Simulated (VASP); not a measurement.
# LuP (Fm-3m) in VASP: single point with r2SCAN

Aim: the single point of LuP with r2SCAN.

Everything below comes from runs of VASP 6.6.1. Logs are shortened: lines on timing, memory, paths and dates and some standing lists are left out, and cuts for length are marked.

### Step 1. The cell of the first run

The structure is cubic, space group Fm-3m (No. 225). The conventional cell has a = 5.519 Å, b = 5.519 Å, c = 5.519 Å, α = 90.00°, β = 90.00°, γ = 90.00°. Within 3.6 Å of Lu (site symmetry m-3m) lie 6 P at 2.76 Å. P (site symmetry m-3m) has 6 Lu at 2.76 Å within 3.6 Å.

### Step 2. Single point, r2SCAN

POSCAR

```
LuP
1.0
    0.0000000000      2.7596004662      2.7596004662
    2.7596004662      0.0000000000      2.7596004662
    2.7596004662      2.7596004662      0.0000000000
Lu P
1 1
Direct
    0.0000000000      0.0000000000      0.0000000000
    0.5000000000      0.5000000000      0.5000000000
```

INCAR.step1

```
PREC = Accurate
ENCUT = 520
ISMEAR = -1
SIGMA = 0.1
LREAL = False
LASPH = True
NELM = 100
NBANDS = 22
GGA = PE
ALGO = Normal
EDIFF = 1E-4
LWAVE = True
LCHARG = False
```

INCAR.step2

```
PREC = Accurate
ENCUT = 520
EDIFF = 1E-6
ISMEAR = -1
SIGMA = 0.1
LREAL = False
LASPH = True
NELM = 100
ALGO = Normal
ISIF = 2
LWAVE = False
LCHARG = True
METAGGA = R2SCAN
LMIXTAU = True
LELF = True
LVHAR = True
NBANDS = 22
ISTART = 1
```

KPOINTS

```
Automatic mesh
0
Gamma
  12 12 12
```

Potentials or basis: VASP PAW PBE potentials, release 64 (Lu, P).

Launch:

```sh
cat potpaw_PBE.64/Lu/POTCAR potpaw_PBE.64/P/POTCAR > POTCAR
cp INCAR.step1 INCAR
mpirun -np 1 vasp_std > vasp.out
cp INCAR.step2 INCAR
mpirun -np 1 vasp_std > vasp.out
```

OUTCAR:

```text
PREC = Accurate
   ENCUT = 520
   EDIFF = 1E-6
   ISMEAR = -1
   LREAL = False
   LASPH = True
   NELM = 100
   ISIF = 2
   METAGGA = R2SCAN
   ISTART = 1

 ion  position               nearest neighbor table
   1  0.000  0.000  0.000-   2 2.76   2 2.76   2 2.76   2 2.76   2 2.76   2 2.76
   2  0.500  0.500  0.500-   1 2.76   1 2.76   1 2.76   1 2.76   1 2.76   1 2.76

  LATTYP: Found a face centered cubic cell.
 ALAT       =     5.5192009324

  Lattice vectors:

 A1 = (   0.0000000000,   2.7596004662,   2.7596004662)
 A2 = (   2.7596004662,   0.0000000000,   2.7596004662)
 A3 = (   2.7596004662,   2.7596004662,   0.0000000000)

Analysis of symmetry for initial positions (statically):
=====================================================================
 Subroutine PRICEL returns:
 Original cell was already a primitive cell.

 Routine SETGRP: Setting up the symmetry group for a
 face centered cubic supercell.

 Subroutine GETGRP returns: Found 48 space group operations
 (whereof 48 operations were pure point group operations)
 out of a pool of 48 trial point group operations.

The static configuration has the point symmetry O_h .

Analysis of symmetry for dynamics (positions and initial velocities):
=====================================================================
 Subroutine PRICEL returns:
 Original cell was already a primitive cell.

 Routine SETGRP: Setting up the symmetry group for a
 face centered cubic supercell.

 Subroutine GETGRP returns: Found 48 space group operations
 (whereof 48 operations were pure point group operations)
 out of a pool of 48 trial point group operations.

The dynamic configuration has the point symmetry O_h .

 Subroutine INISYM returns: Found 48 space group operations
 (whereof 48 operations are pure point group operations),
 and found     1 'primitive' translations

----------------------------------------------------------------------------------------

                                     Primitive cell

  volume of cell :      42.0309

  direct lattice vectors                    reciprocal lattice vectors
     0.000000000  2.759600466  2.759600466    -0.181185648  0.181185648  0.181185648
     2.759600466  0.000000000  2.759600466     0.181185648 -0.181185648  0.181185648
     2.759600466  2.759600466  0.000000000     0.181185648  0.181185648 -0.181185648

  length of vectors
     3.902664406  3.902664406  3.902664406     0.313822749  0.313822749  0.313822749

  position of ions in fractional coordinates (direct lattice)
     0.000000000  0.000000000  0.000000000
     0.500000000  0.500000000  0.500000000

  ion indices of the primitive-cell ions
   primitive index   ion index
                 1           1
                 2           2

----------------------------------------------------------------------------------------

 KPOINTS: Automatic mesh

Automatic generation of k-mesh.
 Grid dimensions read from file:
 generate k-points for:   12   12   12

 Generating k-lattice:

  Cartesian coordinates                     Fractional coordinates (reciprocal lattice)
    -0.015098804  0.015098804  0.015098804     0.083333333  0.000000000  0.000000000
     0.015098804 -0.015098804  0.015098804     0.000000000  0.083333333  0.000000000
     0.015098804  0.015098804 -0.015098804     0.000000000  0.000000000  0.083333333

  Length of vectors
     0.026151896  0.026151896  0.026151896

  Shift w.r.t. Gamma in fractional coordinates (k-lattice)
     0.000000000  0.000000000  0.000000000

 Subroutine IBZKPT returns following result:
 ===========================================

 Found     72 irreducible k-points:

 Following reciprocal coordinates:
            Coordinates               Weight
  0.000000  0.000000  0.000000      1.000000
  0.083333  0.000000  0.000000      8.000000
  0.166667  0.000000  0.000000      8.000000
  0.250000  0.000000  0.000000      8.000000
  0.333333  0.000000  0.000000      8.000000
  0.416667  0.000000  0.000000      8.000000
[... 16 lines left out ...]
  0.500000  0.166667  0.000000     24.000000
 -0.416667  0.166667  0.000000     24.000000
 [... further k-points ...]
   k-points           NKPTS =     72   k-points in BZ     NKDIM =     72   number of bands    NBANDS=     22
   number of dos      NEDOS =    301   number of ions     NIONS =      2
   total plane-waves  NPLWV =  27000
   dimension x,y,z NGX =    30 NGY =   30 NGZ =   30
   dimension x,y,z NGXF=    60 NGYF=   60 NGZF=   60
   ions per type =               1   1
   NGX,Y,Z   is equivalent  to a cutoff of  12.78, 12.78, 12.78 a.u.
   NGXF,Y,Z  is equivalent  to a cutoff of  25.56, 25.56, 25.56 a.u.
 SYSTEM =  unknown system
   PREC   = accura    normal or accurate (medium, high low for compatibility)
   ISTART =      1    job   : 0-new  1-cont  2-samecut
   ICHARG =      0    charge: 1-file 2-atom 10-const
   ISPIN  =      1    spin polarized calculation?
   LNONCOLLINEAR =      F non collinear calculations
   LSORBIT =      F    spin-orbit coupling
   LASPH  =      T    aspherical Exc in radial PAW
   ENCUT  =  520.0 eV  38.22 Ry    6.18 a.u.   7.26  7.26  7.26*2*pi/ulx,y,z
   NELM   =    100;   NELMIN=  2; NELMDL=  0     # of ELM steps
   EDIFF  = 0.1E-05   stopping-criterion for ELM
   LREAL  =      F    real-space projection
   EDIFFG = 0.1E-04   stopping-criterion for IOM
   NSW    =      0    number of steps for IOM
   IBRION =     -1    ionic relax: 0-MD 1-quasi-New 2-CG
   NFREE  =      0    steps in history (QN), initial steepest desc. (CG)
   ISIF   =      2    stress and relaxation
   ISYM   =      2    0-nonsym 1-usesym 2-fastsym
   POTIM  = 0.5000    time-step for ionic-motion
   TEBEG  =    0.0;   TEEND  =   0.0 temperature during run
   PSTRESS=    0.0 pullay stress
   NELECT =      30.0000    total number of electrons
   NUPDOWN=      -1.0000    fix difference up-down
   EMIN   =  10.00;   EMAX   =-10.00  energy-range for DOS
   EFERMI =   0.00;   METHOD = LEGACY
   ISMEAR =    -1;   SIGMA  =   0.10  broadening in eV -4-tet -1-fermi 0-gaus
   EFERMI_NEDOS =   21; number of points for ismear=-14 and -15
   IALGO  =     38    algorithm
   IMIX   =      4    mixing-type and parameters
     AMIX     =   0.40;   BMIX     =  1.00
     AMIX_MAG =   1.60;   BMIX_MAG =  1.00
  volume/ion in A,a.u.               =      21.02       141.82
  Fermi-wavevector in a.u.,A,eV,Ry     =   1.463050  2.764763 29.123462  2.140514
  Thomas-Fermi vector in A             =   2.579190
   LORBIT       =      0    0 simple, 1 ext, 2 COOP (PROOUT), +10 PAW based schemes
   METAGGA = R2SCAN    functional components
   LHFCALC =     F    Hartree Fock is set to
   AEXX    =    0.0000 exact exchange contribution
   IVDW    =     0    specifies the selected vdW correction
   LEPSILON=     F    determine dielectric tensor
   LRPA    =     F    only Hartree local field effects (RPA)
 non-spin polarized calculation
  energy-cutoff  :      520.00
  volume of cell :       42.03
 maximum number of plane-waves:      1158
 NGX is ok and might be reduce to    30
   NGX = 15   NGY = 15   NGZ = 15

 number of electron      29.9999996 magnetization

 Free energy of the ion-electron system (eV)
  ---------------------------------------------------
  ext. energy  EPLUGINS =         0.00000000
  ---------------------------------------------------
  free energy    TOTEN  =       -50.63002117 eV

  energy without entropy =      -50.62415126  energy(sigma->0) =      -50.62708621

 E-fermi :   4.1795     XC(G=0): -11.6737

 val. band max:        4.1717569448   @ k =   0.3333   0.3333   0.0000
 cond. band min:       4.2265749410   @ k =   0.0833   0.0833   0.0000
 fundamental gap:      0.0548179962
 Fermi energy:         4.1795134668

 k-point     1 :       0.0000    0.0000    0.0000
  band No.  band energies     occupation
      1     -53.3078      2.00000
      2     -23.2716      2.00000
      3     -23.2715      2.00000
      4     -23.2715      2.00000
      5      -7.5054      2.00000
      6      -0.6296      2.00000
[... 14 lines left out ...]
     21       9.2520      0.00000
     22      13.5937      0.00000

 k-point     2 :       0.0833    0.0000    0.0000
  band No.  band energies     occupation
      1     -53.3074      2.00000
      2     -23.2844      2.00000
      3     -23.2729      2.00000
      4     -23.2728      2.00000
      5      -7.4044      2.00000
      6      -0.6329      2.00000
[... 14 lines left out ...]
     21       9.7142      0.00000
     22      13.9194      0.00000

 k-point     3 :       0.1667    0.0000    0.0000
  band No.  band energies     occupation
      1     -53.3064      2.00000
      2     -23.3194      2.00000
      3     -23.2765      2.00000
      4     -23.2764      2.00000
      5      -7.1131      2.00000
      6      -0.6431      2.00000
[... 14 lines left out ...]
     21      10.7965      0.00000
     22      14.6656      0.00000

 k-point     4 :       0.2500    0.0000    0.0000
  band No.  band energies     occupation
      1     -53.3049      2.00000
      2     -23.3665      2.00000
      3     -23.2813      2.00000
      4     -23.2813      2.00000
      5      -6.6683      2.00000
      6      -0.6618      2.00000
[... 14 lines left out ...]
     21      11.7744      0.00000
     22      14.5826      0.00000

 k-point     5 :       0.3333    0.0000    0.0000
  band No.  band energies     occupation
      1     -53.3034      2.00000
      2     -23.4130      2.00000
      3     -23.2862      2.00000
      4     -23.2861      2.00000
      5      -6.1411      2.00000
      6      -0.7033      2.00000
[... 417 lines left out ...]
 k-point    22 :       0.4167    0.1667    0.0000
  band No.  band energies     occupation
      1     -53.3022      2.00000
      2     -23.4165      2.00000
      3     -23.3078      2.00000
      4     -23.3028      2.00000
      5      -5.9269      2.00000
      6      -0.6600      2.00000
[... 14 lines left out ...]
     21      11.7626      0.00000
     22      13.9786      0.00000

 k-point    23 :       0.5000    0.1667    0.0000
  band No.  band energies     occupation
      1     -53.3015      2.00000
      2     -23.4367      2.00000
      3     -23.3166      2.00000
      4     -23.3020      2.00000
      5      -5.6100      2.00000
      6      -0.6931      2.00000
[... 14 lines left out ...]
     21      11.9755      0.00000
     22      13.8325      0.00000

 k-point    24 :      -0.4167    0.1667    0.0000
  band No.  band energies     occupation
      1     -53.3014      2.00000
      2     -23.4389      2.00000
      3     -23.3227      2.00000
      4     -23.2976      2.00000
      5      -5.5362      2.00000
      6      -0.7190      2.00000
[... 14 lines left out ...]
     21      11.9306      0.00000
     22      14.1612      0.00000

 [... further k-points ...]
[... 5 lines left out ...]
  --------------------------------------------------------------------------------------
  -------------------------------------------------------------------------------------
  Total        0.1204560      0.1204560      0.1204560     -0.0000000     -0.0000000      0.0000000
  in kB        4.5916685      4.5916685      4.5916685     -0.0000000     -0.0000000      0.0000000
  external PRESSURE =       4.5916685 kB  Pullay stress =       0.0000000 kB

 VOLUME and BASIS-vectors are now :
 -----------------------------------------------------------------------------
  energy-cutoff  :      520.00
  volume of cell :       42.03
      direct lattice vectors                 reciprocal lattice vectors
     0.000000000  2.759600466  2.759600466    -0.181185648  0.181185648  0.181185648
     2.759600466  0.000000000  2.759600466     0.181185648 -0.181185648  0.181185648
     2.759600466  2.759600466  0.000000000     0.181185648  0.181185648 -0.181185648

 POSITION                                       TOTAL-FORCE (eV/Angst)
 -----------------------------------------------------------------------------------
      0.00000      0.00000      0.00000        -0.000000      0.000000      0.000000
      2.75960      2.75960      2.75960         0.000000     -0.000000     -0.000000
 -----------------------------------------------------------------------------------
    total drift:                               -0.000000      0.000000      0.000000

  FREE ENERGIE OF THE ION-ELECTRON SYSTEM (eV)
  ---------------------------------------------------
  free  energy   TOTEN  =       -50.6300211708 eV

  energy  without entropy=      -50.6241512580  energy(sigma->0) =      -50.62708621
```

It took 3.4 min on 1 thread of Intel Xeon Platinum 8488C (Sapphire Rapids), shared host; peak memory 0.22 GiB.

What came out:

- Free energy: -50.6300 eV
- Pressure: 0.5 GPa
- Band gap on the k mesh: zero (bands 15 and 16 overlap by 0.86 eV)

Levels at points of the mesh, in eV from the Fermi level:
| k point | band 13 | band 14 | band 15 | band 16 | band 17 | band 18 |
| --- | --- | --- | --- | --- | --- | --- |
| (0.00, 0.00, 0.00) | 0.43 | 0.43 | 0.43 | 1.78 | 1.78 | 1.78 |
| (0.50, 0.00, 0.00) | -4.68 | -2.35 | -2.35 | 4.38 | 5.06 | 5.06 |
| (0.50, 0.50, 0.00) | -3.40 | -0.98 | -0.98 | -0.43 | 3.76 | 3.87 |

Caveat: the PAW data sets were made with another functional, which shifts forces and pressure a little; spin-orbit coupling is left out, which moves the levels of the heavy elements.

The gap in the log of VASP goes by the Fermi energy; the results here count the filled bands.